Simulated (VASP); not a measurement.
# SrHfN2 (R-3m) in VASP: further runs

Runs on SrHfN2. Level: r2SCAN. Tasks: single point.

Program: VASP 6.6.1. These are calculated values, not measurements. Logs are shortened: lines on timing, memory, paths and dates and some standing lists are left out, and cuts for length are marked.

## 1. The cell of the first run

The structure is trigonal, space group R-3m (No. 166). Conventional cell: a = 3.315 Å, b = 3.315 Å, c = 17.584 Å, α = 90.00°, β = 90.00°, γ = 120.00°. Sr (site symmetry -3m) has 6 N at 2.60 Å and 6 Sr at 3.32 Å and 6 Hf at 3.50 Å within 3.6 Å. Within 3.0 Å of Hf (site symmetry -3m) lie 6 N at 2.24 Å. N (site symmetry 3m) has 3 Hf at 2.24 Å and 3 Sr at 2.60 Å and 3 N at 3.02 Å within 3.1 Å.

## 2. Single point, r2SCAN

The input, POSCAR:

```
SrHfN2
1.0
    1.6576710013      0.9570567989      5.8612876534
   -1.6576710013      0.9570567989      5.8612876534
    0.0000000000     -1.9141135977      5.8612876534
Sr Hf N
1 1 2
Direct
    0.0000000000      0.0000000000      0.0000000000
    0.5000000000      0.5000000000      0.5000000000
    0.2331278021      0.2331278021      0.2331278021
    0.7668721979      0.7668721979      0.7668721979
```

The input, INCAR.step1:

```
SYSTEM = SrHfN2
PREC = Accurate ; ENCUT = 520
ISMEAR = 0 ; SIGMA = 0.01
LREAL = .False. ; LASPH = .True.
NELM = 100 ; NBANDS = 23
GGA = PE ; ALGO = Normal
EDIFF = 1E-4 ; LWAVE = .True.
LCHARG = .False.
```

The input, INCAR.step2:

```
SYSTEM = SrHfN2
PREC = Accurate ; ENCUT = 520
EDIFF = 1E-6 ; ISMEAR = 0
SIGMA = 0.01 ; LREAL = .False.
LASPH = .True. ; NELM = 100
ALGO = Normal ; ISIF = 2
LWAVE = .False. ; LCHARG = .True.
METAGGA = R2SCAN ; LMIXTAU = .True.
LELF = .True. ; LVHAR = .True.
NBANDS = 23 ; ISTART = 1
```

The input, KPOINTS:

```
regular mesh
0
Gamma
  8 8 8
  0 0 0
```

Potentials or basis: VASP PAW PBE potentials, release 64 (Sr_sv, Hf_pv, N).

Run with:

```console
$ cat potpaw_PBE.64/Sr_sv/POTCAR potpaw_PBE.64/Hf_pv/POTCAR potpaw_PBE.64/N/POTCAR > POTCAR
$ cp INCAR.step1 INCAR
$ mpirun -np 1 vasp_std > vasp.out
$ cp INCAR.step2 INCAR
$ mpirun -np 1 vasp_std > vasp.out
```

OUTCAR:

```text
SYSTEM = SrHfN2
   PREC = Accurate
   ENCUT = 520
   EDIFF = 1E-6
   ISMEAR = 0
   LREAL = .False.
   LASPH = .True.
   NELM = 100
   ISIF = 2
   METAGGA = R2SCAN
   ISTART = 1

 ion  position               nearest neighbor table
   1  0.000  0.000  0.000-   4 2.60   4 2.60   3 2.60   3 2.60   4 2.60   3 2.60   2 3.50   2 3.50
                             2 3.50   2 3.50   2 3.50   2 3.50
   2  0.500  0.500  0.500-   3 2.24   3 2.24   4 2.24   4 2.24   3 2.24   4 2.24   1 3.50   1 3.50
                             1 3.50   1 3.50   1 3.50   1 3.50
   3  0.233  0.233  0.233-   2 2.24   2 2.24   2 2.24   1 2.60   1 2.60   1 2.60
   4  0.767  0.767  0.767-   2 2.24   2 2.24   2 2.24   1 2.60   1 2.60   1 2.60

  LATTYP: Found a trigonal (rhomboedric) cell.
 ALAT       =     6.1659163002
 COS(alpha) =     0.8554455632

  Lattice vectors:

 A1 = (   1.6576710013,   0.9570567989,   5.8612876534)
 A2 = (  -1.6576710013,   0.9570567989,   5.8612876534)
 A3 = (   0.0000000000,  -1.9141135977,   5.8612876534)

Analysis of symmetry for initial positions (statically):
=====================================================================
 Subroutine PRICEL returns:
 Original cell was already a primitive cell.

 Routine SETGRP: Setting up the symmetry group for a
 trigonal (rhombohedral) supercell.

 Subroutine GETGRP returns: Found 12 space group operations
 (whereof 12 operations were pure point group operations)
 out of a pool of 12 trial point group operations.

The static configuration has the point symmetry D_3d.

Analysis of symmetry for dynamics (positions and initial velocities):
=====================================================================
 Subroutine PRICEL returns:
 Original cell was already a primitive cell.

 Routine SETGRP: Setting up the symmetry group for a
 trigonal (rhombohedral) supercell.

 Subroutine GETGRP returns: Found 12 space group operations
 (whereof 12 operations were pure point group operations)
 out of a pool of 12 trial point group operations.

The dynamic configuration has the point symmetry D_3d.

 Subroutine INISYM returns: Found 12 space group operations
 (whereof 12 operations are pure point group operations),
 and found     1 'primitive' translations

----------------------------------------------------------------------------------------

                                     Primitive cell

  volume of cell :      55.7931

  direct lattice vectors                    reciprocal lattice vectors
     1.657671001  0.957056799  5.861287653     0.301628007  0.174145011  0.056870325
    -1.657671001  0.957056799  5.861287653    -0.301628007  0.174145011  0.056870325
     0.000000000 -1.914113598  5.861287653     0.000000000 -0.348290022  0.056870325

  length of vectors
     6.165916300  6.165916300  6.165916300     0.352902498  0.352902498  0.352902498

  position of ions in fractional coordinates (direct lattice)
     0.000000000  0.000000000  0.000000000
     0.500000000  0.500000000  0.500000000
     0.233127802  0.233127802  0.233127802
     0.766872198  0.766872198  0.766872198

  ion indices of the primitive-cell ions
   primitive index   ion index
                 1           1
                 2           2
                 3           3
                 4           4

----------------------------------------------------------------------------------------

 KPOINTS: regular mesh

Automatic generation of k-mesh.
 Grid dimensions read from file:
 generate k-points for:    8    8    8

 Generating k-lattice:

  Cartesian coordinates                     Fractional coordinates (reciprocal lattice)
     0.037703501  0.021768126  0.007108791     0.125000000  0.000000000  0.000000000
    -0.037703501  0.021768126  0.007108791     0.000000000  0.125000000  0.000000000
     0.000000000 -0.043536253  0.007108791    -0.000000000 -0.000000000  0.125000000

  Length of vectors
     0.044112812  0.044112812  0.044112812

  Shift w.r.t. Gamma in fractional coordinates (k-lattice)
     0.000000000  0.000000000  0.000000000

 Subroutine IBZKPT returns following result:
 ===========================================

 Found     65 irreducible k-points:

 Following reciprocal coordinates:
            Coordinates               Weight
  0.000000  0.000000  0.000000      1.000000
  0.125000  0.000000  0.000000      6.000000
  0.250000  0.000000  0.000000      6.000000
  0.375000  0.000000 -0.000000      6.000000
  0.500000  0.000000  0.000000      3.000000
  0.125000  0.125000  0.000000      6.000000
[... 16 lines left out ...]
  0.250000  0.125000  0.125000      6.000000
  0.375000  0.125000  0.125000      6.000000
 [... further k-points ...]
   k-points           NKPTS =     65   k-points in BZ     NKDIM =     65   number of bands    NBANDS=     23
   number of dos      NEDOS =    301   number of ions     NIONS =      4
   total plane-waves  NPLWV = 110592
   dimension x,y,z NGX =    48 NGY =   48 NGZ =   48
   dimension x,y,z NGXF=    96 NGYF=   96 NGZF=   96
   ions per type =               1   1   2
   NGX,Y,Z   is equivalent  to a cutoff of  12.94, 12.94, 12.94 a.u.
   NGXF,Y,Z  is equivalent  to a cutoff of  25.88, 25.88, 25.88 a.u.
 SYSTEM =  SrHfN2
   PREC   = accura    normal or accurate (medium, high low for compatibility)
   ISTART =      1    job   : 0-new  1-cont  2-samecut
   ICHARG =      0    charge: 1-file 2-atom 10-const
   ISPIN  =      1    spin polarized calculation?
   LNONCOLLINEAR =      F non collinear calculations
   LSORBIT =      F    spin-orbit coupling
   LASPH  =      T    aspherical Exc in radial PAW
   ENCUT  =  520.0 eV  38.22 Ry    6.18 a.u.  11.46 11.46 11.46*2*pi/ulx,y,z
   NELM   =    100;   NELMIN=  2; NELMDL=  0     # of ELM steps
   EDIFF  = 0.1E-05   stopping-criterion for ELM
   LREAL  =      F    real-space projection
   EDIFFG = 0.1E-04   stopping-criterion for IOM
   NSW    =      0    number of steps for IOM
   IBRION =     -1    ionic relax: 0-MD 1-quasi-New 2-CG
   NFREE  =      0    steps in history (QN), initial steepest desc. (CG)
   ISIF   =      2    stress and relaxation
   ISYM   =      2    0-nonsym 1-usesym 2-fastsym
   POTIM  = 0.5000    time-step for ionic-motion
   TEBEG  =    0.0;   TEEND  =   0.0 temperature during run
   PSTRESS=    0.0 pullay stress
   NELECT =      30.0000    total number of electrons
   NUPDOWN=      -1.0000    fix difference up-down
   EMIN   =  10.00;   EMAX   =-10.00  energy-range for DOS
   EFERMI =   0.00;   METHOD = LEGACY
   ISMEAR =     0;   SIGMA  =   0.01  broadening in eV -4-tet -1-fermi 0-gaus
   EFERMI_NEDOS =   21; number of points for ismear=-14 and -15
   IALGO  =     38    algorithm
   IMIX   =      4    mixing-type and parameters
     AMIX     =   0.40;   BMIX     =  1.00
     AMIX_MAG =   1.60;   BMIX_MAG =  1.00
  volume/ion in A,a.u.               =      13.95        94.13
  Fermi-wavevector in a.u.,A,eV,Ry     =   1.331236  2.515672 24.112108  1.772190
  Thomas-Fermi vector in A             =   2.460263
   LORBIT       =      0    0 simple, 1 ext, 2 COOP (PROOUT), +10 PAW based schemes
   METAGGA = R2SCAN    functional components
   LHFCALC =     F    Hartree Fock is set to
   AEXX    =    0.0000 exact exchange contribution
   IVDW    =     0    specifies the selected vdW correction
   LEPSILON=     F    determine dielectric tensor
   LRPA    =     F    only Hartree local field effects (RPA)
 non-spin polarized calculation
 Gauss-broadening in eV      SIGMA  =   0.01
  energy-cutoff  :      520.00
  volume of cell :       55.79
 maximum number of plane-waves:      1528
 NGX is ok and might be reduce to    48
   NGX = 23   NGY = 23   NGZ = 23

 number of electron      30.0000000 magnetization

 Free energy of the ion-electron system (eV)
  ---------------------------------------------------
  ext. energy  EPLUGINS =         0.00000000
  ---------------------------------------------------
  free energy    TOTEN  =       -85.12704553 eV

  energy without entropy =      -85.12704553  energy(sigma->0) =      -85.12704553

 E-fermi :   4.6778     XC(G=0): -12.0509

 val. band max:        4.5439899073   @ k =   0.0000   0.0000   0.0000
 cond. band min:       5.1509548694   @ k =   0.5000   0.5000   0.0000
 fundamental gap:      0.6069649621
 Fermi energy:         4.6777988495

 k-point     1 :       0.0000    0.0000    0.0000
  band No.  band energies     occupation
      1     -30.6144      2.00000
      2     -26.4487      2.00000
      3     -26.0551      2.00000
      4     -26.0551      2.00000
      5     -12.5848      2.00000
      6     -11.4548      2.00000
[... 15 lines left out ...]
     22      11.6999      0.00000
     23      12.3749      0.00000

 k-point     2 :       0.1250    0.0000    0.0000
  band No.  band energies     occupation
      1     -30.5810      2.00000
      2     -26.4321      2.00000
      3     -26.1331      2.00000
      4     -26.0713      2.00000
      5     -12.5080      2.00000
      6     -11.8100      2.00000
[... 15 lines left out ...]
     22      11.6236      0.00000
     23      12.2968      0.00000

 k-point     3 :       0.2500    0.0000    0.0000
  band No.  band energies     occupation
      1     -30.4990      2.00000
      2     -26.3934      2.00000
      3     -26.3146      2.00000
      4     -26.1100      2.00000
      5     -12.4934      2.00000
      6     -12.2737      2.00000
[... 15 lines left out ...]
     22      12.0012      0.00000
     23      12.5507      0.00000
[... 495 lines left out ...]
 k-point    23 :       0.2500    0.1250    0.1250
  band No.  band energies     occupation
      1     -30.5817      2.00000
      2     -26.4301      2.00000
      3     -26.1331      2.00000
      4     -26.0712      2.00000
      5     -12.5708      2.00000
      6     -11.7997      2.00000
[... 15 lines left out ...]
     22      11.7896      0.00000
     23      11.9554      0.00000

 k-point    24 :       0.3750    0.1250    0.1250
  band No.  band energies     occupation
      1     -30.4995      2.00000
      2     -26.3920      2.00000
      3     -26.3146      2.00000
      4     -26.1100      2.00000
      5     -12.4766      2.00000
      6     -12.3162      2.00000
[... 15 lines left out ...]
     22      11.7388      0.00000
     23      12.3345      0.00000

 [... further k-points ...]
[... 5 lines left out ...]
  --------------------------------------------------------------------------------------
  -------------------------------------------------------------------------------------
  Total        1.0969094      1.0969094      1.2167947      0.0000000      0.0000000      0.0000000
  in kB       31.4993084     31.4993084     34.9419831      0.0000000      0.0000000      0.0000000
  external PRESSURE =      32.6468667 kB  Pullay stress =       0.0000000 kB

 VOLUME and BASIS-vectors are now :
 -----------------------------------------------------------------------------
  energy-cutoff  :      520.00
  volume of cell :       55.79
      direct lattice vectors                 reciprocal lattice vectors
     1.657671001  0.957056799  5.861287653     0.301628007  0.174145011  0.056870325
    -1.657671001  0.957056799  5.861287653    -0.301628007  0.174145011  0.056870325
     0.000000000 -1.914113598  5.861287653     0.000000000 -0.348290022  0.056870325

 POSITION                                       TOTAL-FORCE (eV/Angst)
 -----------------------------------------------------------------------------------
      0.00000      0.00000      0.00000         0.000000      0.000000     -0.000000
      0.00000      0.00000      8.79193        -0.000000      0.000000      0.000000
      0.00000      0.00000      4.09929         0.000000     -0.000000     -0.151980
      0.00000      0.00000     13.48458         0.000000      0.000000      0.151980
 -----------------------------------------------------------------------------------
    total drift:                                0.000000      0.000000      0.000000

  FREE ENERGIE OF THE ION-ELECTRON SYSTEM (eV)
  ---------------------------------------------------
  free  energy   TOTEN  =       -85.1270455318 eV

  energy  without entropy=      -85.1270455318  energy(sigma->0) =      -85.12704553
```

It took 20 min on 1 thread of Intel Xeon Platinum 8259CL at 2.50GHz (Skylake/Cascade Lake), shared host; peak memory 0.42 GiB.

Results:

| Property | Result |
| --- | --- |
| Free energy | -85.1270 eV |
| Pressure | 3.3 GPa |
| Largest force | 0.152 eV/Å |
| Band gap on the k mesh | 0.61 eV (least direct gap 1.19 eV) |

Forces in eV/Å, atoms in the order of the input:
```
Sr   0.000  0.000  0.000
Hf   0.000  0.000  0.000
N    0.000  0.000 -0.152
N    0.000  0.000  0.152
```

Stress tensor (GPa, compression positive):
```
3.15 0.00 0.00
0.00 3.15 0.00
0.00 0.00 3.49
```

Caveat: the cell stands under pressure; semilocal functionals underestimate gaps, and a narrow one can read as zero; the PAW data sets were made with another functional, which shifts forces and pressure a little; spin-orbit coupling is left out, which moves the levels of the heavy elements.

## 3. Single point, r2SCAN

Edit POSCAR of step 2 so:

```diff
@@ -2,4 +2,4 @@
 1.0
-    1.6576710013      0.9570567989      5.8612876534
-   -1.6576710013      0.9570567989      5.8612876534
+    1.6576710013      0.9570567988      5.8612876534
+   -1.6576710013      0.9570567988      5.8612876534
     0.0000000000     -1.9141135977      5.8612876534
```

The input, INCAR.step1:

```
SYSTEM = SrHfN2
PREC     = Accurate       ! precision mode
ENCUT    = 520            ! plane-wave cutoff, eV
ISMEAR   = 0              ! smearing method
SIGMA    = 0.01           ! smearing width, eV
LREAL    = .FALSE.        ! projectors in reciprocal space
LASPH    = .TRUE.         ! aspherical terms in the spheres
NELM     = 60             ! most SCF steps
NBANDS   = 23             ! bands
GGA      = PE             ! functional
ALGO     = Normal         ! electronic algorithm
EDIFF    = 1E-4           ! SCF threshold, eV
LWAVE    = .TRUE.         ! write WAVECAR
LCHARG   = .FALSE.        ! write CHGCAR
```

The input, INCAR.step2:

```
SYSTEM = SrHfN2
PREC     = Accurate       ! precision mode
ENCUT    = 520            ! plane-wave cutoff, eV
EDIFF    = 1E-7           ! SCF threshold, eV
ISMEAR   = 0              ! smearing method
SIGMA    = 0.01           ! smearing width, eV
LREAL    = .FALSE.        ! projectors in reciprocal space
LASPH    = .TRUE.         ! aspherical terms in the spheres
NELM     = 60             ! most SCF steps
ALGO     = Normal         ! electronic algorithm
ISIF     = 2              ! what is computed and relaxed
LWAVE    = .FALSE.        ! write WAVECAR
LCHARG   = .FALSE.        ! write CHGCAR
METAGGA  = R2SCAN         ! meta-GGA
LMIXTAU  = .TRUE.       
NBANDS   = 23             ! bands
ISTART   = 1
```

The input, KPOINTS:

```
regular mesh
0
G
  8 8 8
  0 0 0
```

Potentials or basis: VASP PAW PBE potentials, release 64 (Sr_sv, Hf_pv, N).

Run with:

```console
$ cat potpaw_PBE.64/Sr_sv/POTCAR potpaw_PBE.64/Hf_pv/POTCAR potpaw_PBE.64/N/POTCAR > POTCAR
$ cp INCAR.step1 INCAR
$ mpirun -np 1 vasp_std > vasp.out
$ cp INCAR.step2 INCAR
$ mpirun -np 1 vasp_std > vasp.out
```

It took 18 min on 1 thread of Intel Xeon Platinum 8259CL at 2.50GHz (Skylake/Cascade Lake), shared host; peak memory 0.42 GiB.

Results (log left out):

```yaml
Free_energy: -85.1270 eV
Pressure: 3.3 GPa
Largest_force: 0.152 eV/Å
Band_gap_on_the_k_mesh: 0.61 eV (least direct gap 1.19 eV)
```

Forces in eV/Å, atoms in the order of the input:
```
Sr   0.000  0.000  0.000
Hf   0.000  0.000  0.000
N    0.000  0.000 -0.152
N    0.000  0.000  0.152
```

Stress tensor (GPa, compression positive):
```
3.14 0.00 0.00
0.00 3.14 0.00
0.00 0.00 3.49
```

Levels at points of the mesh, in eV from the valence-band top:
```
           k point  band 13  band 14  band 15  band 16  band 17  band 18
(0.00, 0.00, 0.00)    -0.19     0.00     0.00     2.87     3.51     3.51
(0.50, 0.00, 0.00)    -1.91    -1.89    -1.25     2.71     2.79     5.93
(0.50, 0.50, 0.00)    -2.09    -0.71    -0.58     0.61     5.56     6.02
(0.50, 0.50, 0.50)    -1.91    -0.50    -0.50     3.54     3.91     3.91
```

Caveat: the cell stands under pressure; semilocal functionals underestimate gaps, and a narrow one can read as zero; the PAW data sets were made with another functional, which shifts forces and pressure a little; spin-orbit coupling is left out, which moves the levels of the heavy elements.

## 4. Single point, r2SCAN

This run uses another cell than the first one, of 14.10 Å³/atom.

The input, POSCAR:

```
SrHfN2
1.0
    1.6639691679      0.9606930470      5.8819785770
   -1.6639691679      0.9606930470      5.8819785770
    0.0000000000     -1.9213860940      5.8819785770
Sr Hf N
1 1 2
Direct
    0.0000000000      0.0000000000      0.0000000000
    0.5000000000      0.5000000000      0.5000000000
    0.2329693654      0.2329693654      0.2329693654
    0.7670306346      0.7670306346      0.7670306346
```

The input, INCAR.step1:

```
  ALGO = Normal
  EDIFF = 1E-4
  ENCUT = 520
  GGA = PE
  ISMEAR = 0
  LASPH = True
  LCHARG = False
  LREAL = False
  LWAVE = True
  NBANDS = 23
  NELM = 60
  PREC = Accurate
  SIGMA = 0.01
```

The input, INCAR.step2:

```
  ALGO = Normal
  EDIFF = 1E-6
  ENCUT = 520
  ISIF = 2
  ISMEAR = 0
  ISTART = 1
  LASPH = True
  LCHARG = False
  LMIXTAU = True
  LREAL = False
  LWAVE = False
  METAGGA = R2SCAN
  NBANDS = 23
  NELM = 60
  PREC = Accurate
  SIGMA = 0.01
```

The input, KPOINTS:

```
k-points
0
Gamma
  8 8 8
```

Run with:

```console
$ cat potpaw_PBE.64/Sr_sv/POTCAR potpaw_PBE.64/Hf_pv/POTCAR potpaw_PBE.64/N/POTCAR > POTCAR
$ cp INCAR.step1 INCAR
$ mpirun -np 1 vasp_std > vasp.out
$ cp INCAR.step2 INCAR
$ mpirun -np 1 vasp_std > vasp.out
```

Wall time 21 min (1 thread of Intel Xeon Platinum 8259CL at 2.50GHz (Skylake/Cascade Lake), shared host); peak memory 0.42 GiB.

Results (log left out):

- Free energy: -85.1372 eV
- Pressure: 1.3 GPa
- Largest force: 0.148 eV/Å
- Band gap on the k mesh: 0.63 eV (least direct gap 1.21 eV)

Forces in eV/Å, atoms in the order of the input:
```
Sr   0.000  0.000  0.000
Hf   0.000  0.000  0.000
N    0.000  0.000 -0.148
N    0.000  0.000  0.148
```

Stress tensor (GPa, compression positive):
```
1.14 0.00 0.00
0.00 1.14 0.00
0.00 0.00 1.48
```

Levels at points of the mesh, in eV from the valence-band top:
```csv
k point,band 11,band 12,band 13,band 14,band 15,band 16,band 17,band 18,band 19,band 20
"(0.00, 0.00, 0.00)",-3.00,-3.00,-0.20,0.00,0.00,2.85,3.49,3.49,4.30,5.88
"(0.50, 0.00, 0.00)",-3.08,-2.33,-1.89,-1.88,-1.24,2.70,2.78,5.85,6.30,7.80
"(0.50, 0.50, 0.00)",-2.86,-2.71,-2.10,-0.72,-0.59,0.63,5.50,5.95,6.17,7.80
"(0.50, 0.50, 0.50)",-2.81,-2.81,-1.90,-0.48,-0.48,3.51,3.88,3.88,4.09,6.07
```

Caveat: semilocal functionals underestimate gaps, and a narrow one can read as zero; the PAW data sets were made with another functional, which shifts forces and pressure a little; spin-orbit coupling is left out, which moves the levels of the heavy elements. A k mesh can miss the band edges.
